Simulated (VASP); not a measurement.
# Si (Fd-3m) in VASP: notebook

Si is run at these levels: revPBE, PBE; tasks: single point.

All numbers are computed with VASP 6.6.1; they aren't measurements. Logs are shortened: lines on timing, memory, paths and dates and some standing lists are left out, and cuts for length are marked.

**1. The cell of the first run**

It takes space group Fd-3m (No. 227, cubic). The conventional cell has a = 5.470 Å, b = 5.470 Å, c = 5.470 Å, α = 90.00°, β = 90.00°, γ = 90.00°. Si (site symmetry -43m) has 4 Si at 2.37 Å within 3.1 Å.

**2. Single point, revPBE**

Input file INCAR:

```
ALGO     = Normal         # electronic algorithm
EDIFF    = 1E-6           # SCF threshold, eV
ENCUT    = 500            # plane-wave cutoff, eV
GGA      = RE             # functional
GGA_COMPAT= F            
ISIF     = 2              # what is computed and relaxed
ISMEAR   = 0              # smearing method
ISYM     = 0            
LASPH    = T              # aspherical terms in the spheres
LCHARG   = F              # write CHGCAR
LREAL    = F              # projectors in reciprocal space
LWAVE    = F              # write WAVECAR
NBANDS   = 26             # bands
NELM     = 120            # most SCF steps
PREC     = Accurate       # precision mode
SIGMA    = 0.01           # smearing width, eV
```

Input file KPOINTS:

```
k-points
0
Gamma
  3 3 3
```

Input file POSCAR:

```
Si
1.0
    0.0000000000     -5.4700936617      0.0000000000
    0.0000000000      0.0000000000      5.4700936617
   -5.4700936617      0.0000000000      0.0000000000
Si
8
Direct
    0.2500000000      0.2500000000      0.2500000000
    0.7500000000      0.2500000000      0.7500000000
    0.2500000000      0.7500000000      0.7500000000
    0.7500000000      0.7500000000      0.2500000000
    1.0000000000      0.0000000000      1.0000000000
    0.5000000000      0.0000000000      0.5000000000
    1.0000000000      0.5000000000      0.5000000000
    0.5000000000      0.5000000000      1.0000000000
```

Potentials or basis: VASP PAW PBE potentials, release 64 (Si).

Command:

```console
$ cat potpaw_PBE.64/Si/POTCAR > POTCAR
$ mpirun -np 1 vasp_std > vasp.out
```

OUTCAR:

```text
EDIFF = 1E-6
   ENCUT = 500
   GGA = RE
   ISIF = 2
   ISMEAR = 0
   ISYM = 0
   LASPH = T
   LREAL = F
   NELM = 120
   PREC = Accurate

 ion  position               nearest neighbor table
   1  0.250  0.250  0.250-   5 2.37   6 2.37   7 2.37   8 2.37
   2  0.750  0.250  0.750-   5 2.37   6 2.37   7 2.37   8 2.37
   3  0.250  0.750  0.750-   5 2.37   6 2.37   7 2.37   8 2.37
   4  0.750  0.750  0.250-   5 2.37   6 2.37   7 2.37   8 2.37
   5  0.000  0.000  0.000-   1 2.37   2 2.37   3 2.37   4 2.37
   6  0.500  0.000  0.500-   1 2.37   2 2.37   3 2.37   4 2.37
   7  0.000  0.500  0.500-   1 2.37   2 2.37   3 2.37   4 2.37
   8  0.500  0.500  0.000-   1 2.37   2 2.37   3 2.37   4 2.37

IMPORTANT INFORMATION: All symmetrisations will be switched off!
NOSYMM: (Re-)initialisation of all symmetry stuff for point group C_1.

----------------------------------------------------------------------------------------

                                     Primitive cell

  volume of cell :     163.6757

  direct lattice vectors                    reciprocal lattice vectors
     0.000000000 -5.470093662  0.000000000     0.000000000 -0.182812226  0.000000000
     0.000000000  0.000000000  5.470093662     0.000000000  0.000000000  0.182812226
    -5.470093662  0.000000000  0.000000000    -0.182812226  0.000000000  0.000000000

  length of vectors
     5.470093662  5.470093662  5.470093662     0.182812226  0.182812226  0.182812226

  position of ions in fractional coordinates (direct lattice)
     0.250000000  0.250000000  0.250000000
     0.750000000  0.250000000  0.750000000
     0.250000000  0.750000000  0.750000000
     0.750000000  0.750000000  0.250000000
     0.000000000  0.000000000  0.000000000
     0.500000000  0.000000000  0.500000000
     0.000000000  0.500000000  0.500000000
     0.500000000  0.500000000  0.000000000

  ion indices of the primitive-cell ions
   primitive index   ion index
                 1           1
                 2           2
                 3           3
                 4           4
                 5           5
                 6           6
                 7           7
                 8           8

----------------------------------------------------------------------------------------

 KPOINTS: k-points

Automatic generation of k-mesh.
 Grid dimensions read from file:
 generate k-points for:    3    3    3

 Generating k-lattice:

  Cartesian coordinates                     Fractional coordinates (reciprocal lattice)
     0.000000000 -0.060937409  0.000000000     0.333333333  0.000000000  0.000000000
     0.000000000  0.000000000  0.060937409     0.000000000  0.333333333  0.000000000
    -0.060937409  0.000000000  0.000000000     0.000000000  0.000000000  0.333333333

  Length of vectors
     0.060937409  0.060937409  0.060937409

  Shift w.r.t. Gamma in fractional coordinates (k-lattice)
     0.000000000  0.000000000  0.000000000

 Subroutine IBZKPT returns following result:
 ===========================================

 Found     14 irreducible k-points:

 Following reciprocal coordinates:
            Coordinates               Weight
  0.000000  0.000000  0.000000      1.000000
  0.333333  0.000000  0.000000      2.000000
  0.000000  0.333333  0.000000      2.000000
  0.000000  0.000000  0.333333      2.000000
  0.333333  0.333333  0.000000      2.000000
  0.000000  0.333333  0.333333      2.000000
  0.333333  0.000000  0.333333      2.000000
 -0.333333  0.333333  0.000000      2.000000
 -0.333333  0.000000  0.333333      2.000000
  0.000000 -0.333333  0.333333      2.000000
  0.333333  0.333333  0.333333      2.000000
 -0.333333  0.333333  0.333333      2.000000
 -0.333333 -0.333333  0.333333      2.000000
  0.333333 -0.333333  0.333333      2.000000
   k-points           NKPTS =     14   k-points in BZ     NKDIM =     14   number of bands    NBANDS=     26
   number of dos      NEDOS =    301   number of ions     NIONS =      8
   total plane-waves  NPLWV =  64000
   dimension x,y,z NGX =    40 NGY =   40 NGZ =   40
   dimension x,y,z NGXF=    80 NGYF=   80 NGZF=   80
   ions per type =               8
   NGX,Y,Z   is equivalent  to a cutoff of  12.16, 12.16, 12.16 a.u.
   NGXF,Y,Z  is equivalent  to a cutoff of  24.31, 24.31, 24.31 a.u.
 SYSTEM =  unknown system
   PREC   = accura    normal or accurate (medium, high low for compatibility)
   ISTART =      0    job   : 0-new  1-cont  2-samecut
   ICHARG =      2    charge: 1-file 2-atom 10-const
   ISPIN  =      1    spin polarized calculation?
   LNONCOLLINEAR =      F non collinear calculations
   LSORBIT =      F    spin-orbit coupling
   LASPH  =      T    aspherical Exc in radial PAW
   ENCUT  =  500.0 eV  36.75 Ry    6.06 a.u.   9.97  9.97  9.97*2*pi/ulx,y,z
   NELM   =    120;   NELMIN=  2; NELMDL= -5     # of ELM steps
   EDIFF  = 0.1E-05   stopping-criterion for ELM
   LREAL  =      F    real-space projection
   EDIFFG = 0.1E-04   stopping-criterion for IOM
   NSW    =      0    number of steps for IOM
   IBRION =     -1    ionic relax: 0-MD 1-quasi-New 2-CG
   NFREE  =      0    steps in history (QN), initial steepest desc. (CG)
   ISIF   =      2    stress and relaxation
   ISYM   =      0    0-nonsym 1-usesym 2-fastsym
   POTIM  = 0.5000    time-step for ionic-motion
   TEBEG  =    0.0;   TEEND  =   0.0 temperature during run
   PSTRESS=    0.0 pullay stress
   NELECT =      32.0000    total number of electrons
   NUPDOWN=      -1.0000    fix difference up-down
   EMIN   =  10.00;   EMAX   =-10.00  energy-range for DOS
   EFERMI =   0.00;   METHOD = LEGACY
   ISMEAR =     0;   SIGMA  =   0.01  broadening in eV -4-tet -1-fermi 0-gaus
   EFERMI_NEDOS =   21; number of points for ismear=-14 and -15
   IALGO  =     38    algorithm
   IMIX   =      4    mixing-type and parameters
     AMIX     =   0.40;   BMIX     =  1.00
     AMIX_MAG =   1.60;   BMIX_MAG =  1.00
  volume/ion in A,a.u.               =      20.46       138.07
  Fermi-wavevector in a.u.,A,eV,Ry     =   0.950160  1.795542 12.283394  0.902804
  Thomas-Fermi vector in A             =   2.078511
   LORBIT       =      0    0 simple, 1 ext, 2 COOP (PROOUT), +10 PAW based schemes
   GGA     = RE    functional components
   LHFCALC =     F    Hartree Fock is set to
   AEXX    =    0.0000 exact exchange contribution
   IVDW    =     0    specifies the selected vdW correction
   LEPSILON=     F    determine dielectric tensor
   LRPA    =     F    only Hartree local field effects (RPA)
 non-spin polarized calculation
 Gauss-broadening in eV      SIGMA  =   0.01
  energy-cutoff  :      500.00
  volume of cell :      163.68
 maximum number of plane-waves:      4173
   NGX = 19   NGY = 19   NGZ = 19

 number of electron      31.9999997 magnetization

 Free energy of the ion-electron system (eV)
  ---------------------------------------------------
  ext. energy  EPLUGINS =         0.00000000
  ---------------------------------------------------
  free energy    TOTEN  =       -41.60899401 eV

  energy without entropy =      -41.60899401  energy(sigma->0) =      -41.60899401

 E-fermi :   5.7579     XC(G=0):  -9.2510

 val. band max:        5.6720050875   @ k =   0.0000   0.0000   0.0000
 cond. band min:       6.4634275627   @ k =   0.0000   0.0000   0.0000
 fundamental gap:      0.7914224752
 Fermi energy:         5.7578717424

 k-point     1 :       0.0000    0.0000    0.0000
  band No.  band energies     occupation
      1      -6.1218      2.00000
      2      -2.0566      2.00000
      3      -2.0566      2.00000
      4      -2.0566      2.00000
      5      -2.0566      2.00000
      6      -2.0566      2.00000
[... 18 lines left out ...]
     25       8.2277      0.00000
     26       8.8914      0.00000

 k-point     2 :       0.3333    0.0000    0.0000
  band No.  band energies     occupation
      1      -5.6468      2.00000
      2      -4.2537      2.00000
      3      -1.9441      2.00000
      4      -1.9441      2.00000
      5      -1.9441      2.00000
      6      -1.9441      2.00000
[... 18 lines left out ...]
     25       9.9733      0.00000
     26       9.9733      0.00000

 k-point     3 :       0.0000    0.3333    0.0000
  band No.  band energies     occupation
      1      -5.6468      2.00000
      2      -4.2537      2.00000
      3      -1.9441      2.00000
      4      -1.9441      2.00000
      5      -1.9441      2.00000
      6      -1.9441      2.00000
[... 18 lines left out ...]
     25       9.9733      0.00000
     26       9.9733      0.00000

 k-point     4 :       0.0000    0.0000    0.3333
  band No.  band energies     occupation
      1      -5.6468      2.00000
      2      -4.2537      2.00000
      3      -1.9441      2.00000
      4      -1.9441      2.00000
      5      -1.9441      2.00000
      6      -1.9441      2.00000
[... 18 lines left out ...]
     25       9.9733      0.00000
     26       9.9733      0.00000
[... 206 lines left out ...]
      1      -4.7734      2.00000
      2      -3.6869      2.00000
      3      -3.6869      2.00000
      4      -3.6869      2.00000
      5      -0.8319      2.00000
      6      -0.8319      2.00000
[... 18 lines left out ...]
     25       9.7593      0.00000
     26      10.2734      0.00000

 k-point    13 :      -0.3333   -0.3333    0.3333
  band No.  band energies     occupation
      1      -4.7734      2.00000
      2      -3.6869      2.00000
      3      -3.6869      2.00000
      4      -3.6869      2.00000
      5      -0.8319      2.00000
      6      -0.8319      2.00000
[... 18 lines left out ...]
     25       9.7593      0.00000
     26      10.2734      0.00000

 k-point    14 :       0.3333   -0.3333    0.3333
  band No.  band energies     occupation
      1      -4.7734      2.00000
      2      -3.6869      2.00000
      3      -3.6869      2.00000
      4      -3.6869      2.00000
      5      -0.8319      2.00000
      6      -0.8319      2.00000
[... 18 lines left out ...]
     25       9.7593      0.00000
     26      10.2734      0.00000

------------------------ aborting loop because EDIFF is reached ----------------------------------------

  FORCE on cell =-STRESS in cart. coord.  units (eV):
  Direction    XX          YY          ZZ          XY          YZ          ZX
  --------------------------------------------------------------------------------------
  -------------------------------------------------------------------------------------
  Total        1.0846518      1.0846521      1.0846519      0.0000016      0.0000044     -0.0000091
  in kB       10.6173627     10.6173648     10.6173632      0.0000155      0.0000433     -0.0000891
  external PRESSURE =      10.6173636 kB  Pullay stress =       0.0000000 kB

 VOLUME and BASIS-vectors are now :
 -----------------------------------------------------------------------------
  energy-cutoff  :      500.00
  volume of cell :      163.68
      direct lattice vectors                 reciprocal lattice vectors
     0.000000000 -5.470093662  0.000000000     0.000000000 -0.182812226  0.000000000
     0.000000000  0.000000000  5.470093662     0.000000000  0.000000000  0.182812226
    -5.470093662  0.000000000  0.000000000    -0.182812226  0.000000000  0.000000000

 POSITION                                       TOTAL-FORCE (eV/Angst)
 -----------------------------------------------------------------------------------
     -1.36752     -1.36752      1.36752        -0.000001      0.000002      0.000000
     -4.10257     -4.10257      1.36752         0.000000      0.000001      0.000000
     -4.10257     -1.36752      4.10257         0.000000     -0.000001     -0.000000
     -1.36752     -4.10257      4.10257        -0.000000      0.000000     -0.000000
      0.00000      0.00000      0.00000        -0.000001      0.000000      0.000000
     -2.73505     -2.73505      0.00000        -0.000001     -0.000001     -0.000001
     -2.73505      0.00000      2.73505         0.000001      0.000000     -0.000000
      0.00000     -2.73505      2.73505         0.000001     -0.000001      0.000001
 -----------------------------------------------------------------------------------
    total drift:                                0.000000      0.000001      0.000000

  FREE ENERGIE OF THE ION-ELECTRON SYSTEM (eV)
  ---------------------------------------------------
  free  energy   TOTEN  =       -41.6089940129 eV

  energy  without entropy=      -41.6089940129  energy(sigma->0) =      -41.60899401
```

It took 48 s on 1 thread of Intel Xeon 6975P-C, shared host; peak memory 0.24 GiB.

Results:

- Free energy: -41.6090 eV
- Pressure: 1.1 GPa
- Band gap on the k mesh: 0.79 eV

Levels at points of the mesh, in eV from the valence-band top:
```tsv
k point	band 12	band 13	band 14	band 15	band 16	band 17	band 18	band 19	band 20	band 21
(0.00, 0.00, 0.00)	-2.79	-2.79	0.00	0.00	0.00	0.79	0.79	0.79	0.79	0.79
```

Caveat: the PAW data sets were made with another functional, which shifts forces and pressure a little. A hybrid or GW would open this gap; revPBE tends to underestimate it.

[end of part 1 of 2]
